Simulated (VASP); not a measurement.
# CrB2 (P6/mmm) in VASP: single point with r2SCAN

Aim: the single point of CrB2 with r2SCAN.

Program: VASP 6.6.1. These are calculated values, not measurements. Logs are shortened: lines on timing, memory, paths and dates and some standing lists are left out, and cuts for length are marked.

### Step 1. The cell of the first run

It takes space group P6/mmm (No. 191, hexagonal). The conventional cell has a = 2.970 Å, b = 2.970 Å, c = 3.070 Å, α = 90.00°, β = 90.00°, γ = 120.00°. Within 3.1 Å of Cr (site symmetry 6/mmm) lie 12 B at 2.30 Å and 8 Cr at 2.97 to 3.07 Å. B (site symmetry -6m2) has 3 B at 1.71 Å and 6 Cr at 2.30 Å within 2.4 Å.

### Step 2. Single point, r2SCAN, collinear spin, ferromagnetic start

POSCAR reads:

```
CrB2
1.0
    2.9700000000      0.0000000000      0.0000000000
   -1.4850000000      2.5720954490      0.0000000000
    0.0000000000      0.0000000000      3.0700000000
Cr B
1 2
Direct
    0.0000000000      0.0000000000      0.0000000000
    0.3333333330      0.6666666670      0.5000000000
    0.6666666670      0.3333333330      0.5000000000
```

INCAR.step1 reads:

```
SYSTEM = CrB2
PREC = Accurate
ENCUT = 550
ISMEAR = 0
SIGMA = 0.1
LREAL = .False.
LASPH = .True.
NELM = 200
ISPIN = 2
MAGMOM = 2 0 0
LMAXMIX = 4
NBANDS = 20
GGA = PE
ALGO = Normal
EDIFF = 1E-5
LWAVE = .True.
LCHARG = .False.
GGA_COMPAT = .False.
```

INCAR.step2 reads:

```
SYSTEM = CrB2
PREC = Accurate
ENCUT = 550
EDIFF = 1E-6
ISMEAR = 0
SIGMA = 0.1
LREAL = .False.
LASPH = .True.
NELM = 200
ALGO = Normal
ISIF = 2
LWAVE = .False.
LCHARG = .True.
ISPIN = 2
MAGMOM = 2 0 0
LORBIT = 11
LMAXMIX = 4
METAGGA = R2SCAN
LMIXTAU = .True.
LELF = .True.
LVHAR = .True.
NBANDS = 20
ISTART = 1
GGA_COMPAT = .False.
```

KPOINTS reads:

```
regular mesh
0
Gamma
  9 9 6
  0 0 0
```

Potentials or basis: VASP PAW PBE potentials, release 64 (Cr_pv, B).

Command:

```
cat potpaw_PBE.64/Cr_pv/POTCAR potpaw_PBE.64/B/POTCAR > POTCAR
cp INCAR.step1 INCAR
mpirun -np 1 vasp_std > vasp.out
cp INCAR.step2 INCAR
mpirun -np 1 vasp_std > vasp.out
```

OUTCAR:

```text
SYSTEM = CrB2
   PREC = Accurate
   ENCUT = 550
   EDIFF = 1E-6
   ISMEAR = 0
   LREAL = .False.
   LASPH = .True.
   NELM = 200
   ISIF = 2
   ISPIN = 2
   LORBIT = 11
   METAGGA = R2SCAN
   ISTART = 1

 ion  position               nearest neighbor table
   1  0.000  0.000  0.000-   2 2.30   3 2.30   2 2.30   3 2.30   2 2.30   2 2.30   3 2.30   3 2.30
                             3 2.30   3 2.30   2 2.30   2 2.30
   2  0.333  0.667  0.500-   3 1.71   3 1.71   3 1.71   1 2.30   1 2.30   1 2.30   1 2.30   1 2.30
                             1 2.30
   3  0.667  0.333  0.500-   2 1.71   2 1.71   2 1.71   1 2.30   1 2.30   1 2.30   1 2.30   1 2.30
                             1 2.30

  LATTYP: Found a hexagonal cell.
 ALAT       =     2.9700000000
 C/A-ratio  =     1.0336700337

  Lattice vectors:

 A1 = (   2.9700000000,   0.0000000000,   0.0000000000)
 A2 = (  -1.4850000000,   2.5720954490,   0.0000000000)
 A3 = (   0.0000000000,   0.0000000000,   3.0700000000)

Analysis of symmetry for initial positions (statically):
=====================================================================
 Subroutine PRICEL returns:
 Original cell was already a primitive cell.

 Routine SETGRP: Setting up the symmetry group for a
 hexagonal supercell.

 Subroutine GETGRP returns: Found 24 space group operations
 (whereof 24 operations were pure point group operations)
 out of a pool of 24 trial point group operations.

The static configuration has the point symmetry D_6h.

Analysis of symmetry for dynamics (positions and initial velocities):
=====================================================================
 Subroutine PRICEL returns:
 Original cell was already a primitive cell.

 Routine SETGRP: Setting up the symmetry group for a
 hexagonal supercell.

 Subroutine GETGRP returns: Found 24 space group operations
 (whereof 24 operations were pure point group operations)
 out of a pool of 24 trial point group operations.

The dynamic configuration has the point symmetry D_6h.

Analysis of structural, dynamic, and magnetic symmetry:
=====================================================================
 Subroutine PRICEL returns:
 Original cell was already a primitive cell.

 Routine SETGRP: Setting up the symmetry group for a
 hexagonal supercell.

 Subroutine GETGRP returns: Found 24 space group operations
 (whereof 24 operations were pure point group operations)
 out of a pool of 24 trial point group operations.

The overall configuration has the point symmetry D_6h.

 Subroutine INISYM returns: Found 24 space group operations
 (whereof 24 operations are pure point group operations),
 and found     1 'primitive' translations

----------------------------------------------------------------------------------------

                                     Primitive cell

  volume of cell :      23.4521

  direct lattice vectors                    reciprocal lattice vectors
     2.970000000  0.000000000  0.000000000     0.336700337  0.194394030  0.000000000
    -1.485000000  2.572095449  0.000000000     0.000000000  0.388788060  0.000000000
     0.000000000  0.000000000  3.070000000     0.000000000  0.000000000  0.325732899

  length of vectors
     2.970000000  2.970000000  3.070000000     0.388788060  0.388788060  0.325732899

  position of ions in fractional coordinates (direct lattice)
     0.000000000  0.000000000  0.000000000
     0.333333333  0.666666667  0.500000000
     0.666666667  0.333333333  0.500000000

  ion indices of the primitive-cell ions
   primitive index   ion index
                 1           1
                 2           2
                 3           3

----------------------------------------------------------------------------------------

 KPOINTS: regular mesh

Automatic generation of k-mesh.
 Grid dimensions read from file:
 generate k-points for:    9    9    6

 Generating k-lattice:

  Cartesian coordinates                     Fractional coordinates (reciprocal lattice)
     0.037411149  0.021599337  0.000000000     0.111111111 -0.000000000  0.000000000
     0.000000000  0.043198673  0.000000000     0.000000000  0.111111111  0.000000000
     0.000000000  0.000000000  0.054288817     0.000000000  0.000000000  0.166666667

  Length of vectors
     0.043198673  0.043198673  0.054288817

  Shift w.r.t. Gamma in fractional coordinates (k-lattice)
     0.000000000  0.000000000  0.000000000

 Subroutine IBZKPT returns following result:
 ===========================================

 Found     48 irreducible k-points:

 Following reciprocal coordinates:
            Coordinates               Weight
  0.000000  0.000000  0.000000      1.000000
  0.111111  0.000000  0.000000      6.000000
  0.222222  0.000000  0.000000      6.000000
  0.333333  0.000000  0.000000      6.000000
  0.444444  0.000000  0.000000      6.000000
  0.111111  0.111111  0.000000      6.000000
[... 16 lines left out ...]
  0.333333  0.222222  0.166667     24.000000
  0.333333  0.333333  0.166667      4.000000
 [... further k-points ...]
   k-points           NKPTS =     48   k-points in BZ     NKDIM =     48   number of bands    NBANDS=     20
   number of dos      NEDOS =    301   number of ions     NIONS =      3
   total plane-waves  NPLWV =  13824
   dimension x,y,z NGX =    24 NGY =   24 NGZ =   24
   dimension x,y,z NGXF=    48 NGYF=   48 NGZF=   48
   ions per type =               1   2
   NGX,Y,Z   is equivalent  to a cutoff of  13.43, 13.43, 13.00 a.u.
   NGXF,Y,Z  is equivalent  to a cutoff of  26.87, 26.87, 25.99 a.u.
 SYSTEM =  CrB2
   PREC   = accura    normal or accurate (medium, high low for compatibility)
   ISTART =      1    job   : 0-new  1-cont  2-samecut
   ICHARG =      0    charge: 1-file 2-atom 10-const
   ISPIN  =      2    spin polarized calculation?
   LNONCOLLINEAR =      F non collinear calculations
   LSORBIT =      F    spin-orbit coupling
   LASPH  =      T    aspherical Exc in radial PAW
   ENCUT  =  550.0 eV  40.42 Ry    6.36 a.u.   5.68  5.68  5.87*2*pi/ulx,y,z
   NELM   =    200;   NELMIN=  2; NELMDL=  0     # of ELM steps
   EDIFF  = 0.1E-05   stopping-criterion for ELM
   LREAL  =      F    real-space projection
   EDIFFG = 0.1E-04   stopping-criterion for IOM
   NSW    =      0    number of steps for IOM
   IBRION =     -1    ionic relax: 0-MD 1-quasi-New 2-CG
   NFREE  =      0    steps in history (QN), initial steepest desc. (CG)
   ISIF   =      2    stress and relaxation
   ISYM   =      2    0-nonsym 1-usesym 2-fastsym
   POTIM  = 0.5000    time-step for ionic-motion
   TEBEG  =    0.0;   TEEND  =   0.0 temperature during run
   PSTRESS=    0.0 pullay stress
   NELECT =      18.0000    total number of electrons
   NUPDOWN=      -1.0000    fix difference up-down
   EMIN   =  10.00;   EMAX   =-10.00  energy-range for DOS
   EFERMI =   0.00;   METHOD = LEGACY
   ISMEAR =     0;   SIGMA  =   0.10  broadening in eV -4-tet -1-fermi 0-gaus
   EFERMI_NEDOS =   21; number of points for ismear=-14 and -15
   IALGO  =     38    algorithm
   IMIX   =      4    mixing-type and parameters
     AMIX     =   0.40;   BMIX     =  1.00
     AMIX_MAG =   1.60;   BMIX_MAG =  1.00
  volume/ion in A,a.u.               =       7.82        52.75
  Fermi-wavevector in a.u.,A,eV,Ry     =   1.498897  2.832504 30.568090  2.246691
  Thomas-Fermi vector in A             =   2.610596
   LORBIT       =     11    0 simple, 1 ext, 2 COOP (PROOUT), +10 PAW based schemes
   METAGGA = R2SCAN    functional components
   LHFCALC =     F    Hartree Fock is set to
   AEXX    =    0.0000 exact exchange contribution
   IVDW    =     0    specifies the selected vdW correction
   LEPSILON=     F    determine dielectric tensor
   LRPA    =     F    only Hartree local field effects (RPA)
 spin polarized calculation
 Gauss-broadening in eV      SIGMA  =   0.10
  energy-cutoff  :      550.00
  volume of cell :       23.45
 maximum number of plane-waves:       696
 NGX is ok and might be reduce to    24
   NGX = 11   NGY = 11   NGZ = 11

 number of electron      17.9999990 magnetization       2.0150893

 Free energy of the ion-electron system (eV)
  ---------------------------------------------------
  ext. energy  EPLUGINS =         0.00000000
  ---------------------------------------------------
  free energy    TOTEN  =       -30.75718330 eV

  energy without entropy =      -30.75296393  energy(sigma->0) =      -30.75507361

 E-fermi :  10.1618     XC(G=0): -14.2325

 val. band max:       10.1418050768   @ k =   0.2222   0.2222   0.0000
 cond. band min:      10.1633865467   @ k =   0.4444   0.1111   0.5000
 fundamental gap:      0.0215814698
 Fermi energy:        10.1618309196

 spin component 1

 k-point     1 :       0.0000    0.0000    0.0000
  band No.  band energies     occupation
      1     -35.8580      1.00000
      2     -35.7174      1.00000
      3     -35.7174      1.00000
      4      -5.2348      1.00000
      5       5.9684      1.00000
      6       6.1489      1.00000
[... 12 lines left out ...]
     19      28.1315      0.00000
     20      31.5636      0.00000

 k-point     2 :       0.1111    0.0000    0.0000
  band No.  band energies     occupation
      1     -35.8549      1.00000
      2     -35.7375      1.00000
      3     -35.7223      1.00000
      4      -4.9836      1.00000
      5       5.6046      1.00000
      6       6.0629      1.00000
[... 12 lines left out ...]
     19      28.7545      0.00000
     20      31.6256      0.00000
[... 465 lines left out ...]
      3     -35.7962      1.00000
      4      -0.7227      1.00000
      5       0.9754      1.00000
      6       2.9382      1.00000
[... 12 lines left out ...]
     19      26.1113      0.00000
     20      28.0114      0.00000

 k-point    24 :       0.3333    0.3333    0.1667
  band No.  band energies     occupation
      1     -35.8509      1.00000
      2     -35.8335      1.00000
      3     -35.8335      1.00000
      4       0.5066      1.00000
      5       0.5066      1.00000
      6       1.7935      1.00000
[... 12 lines left out ...]
     19      26.0010      0.00000
     20      26.0010      0.00000

 [... further k-points ...]

 spin component 2

 k-point     1 :       0.0000    0.0000    0.0000
  band No.  band energies     occupation
      1     -33.0477      1.00000
      2     -32.8455      1.00000
      3     -32.8455      1.00000
      4      -5.3008      1.00000
      5       7.1785      1.00000
      6       7.1785      1.00000
[... 12 lines left out ...]
     19      29.2773      0.00000
     20      31.7314      0.00000

 k-point     2 :       0.1111    0.0000    0.0000
  band No.  band energies     occupation
      1     -33.0440      1.00000
      2     -32.8691      1.00000
      3     -32.8510      1.00000
      4      -5.0471      1.00000
      5       6.4061      1.00000
      6       7.0650      1.00000
[... 12 lines left out ...]
     19      29.8122      0.00000
     20      31.8272      0.00000
[... 465 lines left out ...]
      3     -32.9363      1.00000
      4      -0.7552      1.00000
      5       1.0289      1.00000
      6       3.1961      1.00000
[... 12 lines left out ...]
     19      26.4897      0.00000
     20      28.4352      0.00000

 k-point    24 :       0.3333    0.3333    0.1667
  band No.  band energies     occupation
      1     -33.0370      1.00000
      2     -32.9800      1.00000
      3     -32.9800      1.00000
      4       0.4733      1.00000
      5       0.4733      1.00000
      6       2.0900      1.00000
[... 12 lines left out ...]
     19      26.3466      0.00000
     20      26.3466      0.00000

 [... further k-points ...]

------------------------ aborting loop because EDIFF is reached ----------------------------------------

  FORCE on cell =-STRESS in cart. coord.  units (eV):
  Direction    XX          YY          ZZ          XY          YZ          ZX
  --------------------------------------------------------------------------------------
  -------------------------------------------------------------------------------------
  Total        0.4182940      0.4182940     -0.1246080      0.0000000      0.0000000      0.0000000
  in kB       28.5765858     28.5765858     -8.5128412      0.0000000      0.0000000      0.0000000
  external PRESSURE =      16.2134435 kB  Pullay stress =       0.0000000 kB

 VOLUME and BASIS-vectors are now :
 -----------------------------------------------------------------------------
  energy-cutoff  :      550.00
  volume of cell :       23.45
      direct lattice vectors                 reciprocal lattice vectors
     2.970000000  0.000000000  0.000000000     0.336700337  0.194394030  0.000000000
    -1.485000000  2.572095449  0.000000000     0.000000000  0.388788060  0.000000000
     0.000000000  0.000000000  3.070000000     0.000000000  0.000000000  0.325732899

 POSITION                                       TOTAL-FORCE (eV/Angst)
 -----------------------------------------------------------------------------------
      0.00000      0.00000      0.00000        -0.000000      0.000000      0.000000
     -0.00000      1.71473      1.53500         0.000000     -0.000000      0.000000
      1.48500      0.85737      1.53500        -0.000000      0.000000      0.000000
 -----------------------------------------------------------------------------------
    total drift:                               -0.000000      0.000000     -0.000000

  FREE ENERGIE OF THE ION-ELECTRON SYSTEM (eV)
  ---------------------------------------------------
  free  energy   TOTEN  =       -30.7571833027 eV

  energy  without entropy=      -30.7529639264  energy(sigma->0) =      -30.75507361

 total charge

# of ion       s       p       d       tot
------------------------------------------
    1        0.371   6.346   4.319  11.037
    2        0.703   1.350   0.000   2.053
    3        0.703   1.350   0.000   2.053
--------------------------------------------------
tot          1.778   9.046   4.319  15.143

 magnetization (x)

# of ion       s       p       d       tot
------------------------------------------
    1        0.024   0.014   2.109   2.147
    2       -0.013  -0.053   0.000  -0.066
    3       -0.013  -0.053   0.000  -0.066
--------------------------------------------------
tot         -0.002  -0.091   2.109   2.015
```

Wall time 3.1 min (1 thread of Intel Xeon 8481C, shared host); peak memory 0.18 GiB.

What came out:

- Free energy: -30.7572 eV
- Pressure: 1.6 GPa
- Band gap on the k mesh: zero (filled and empty bands overlap)
- Net moment: 2.02 μB per cell
- Site moments: Cr +2.15; B -0.07 μB
- Valence electrons inside the program's atomic spheres: Cr 11.04; B 2.05

Caveat: the PAW data sets were made with another functional, which shifts forces and pressure a little; a cell with one magnetic atom can't hold antiferromagnetic order, which such compounds often take.

The gap in the log of VASP goes by the Fermi energy; the results here count the filled bands.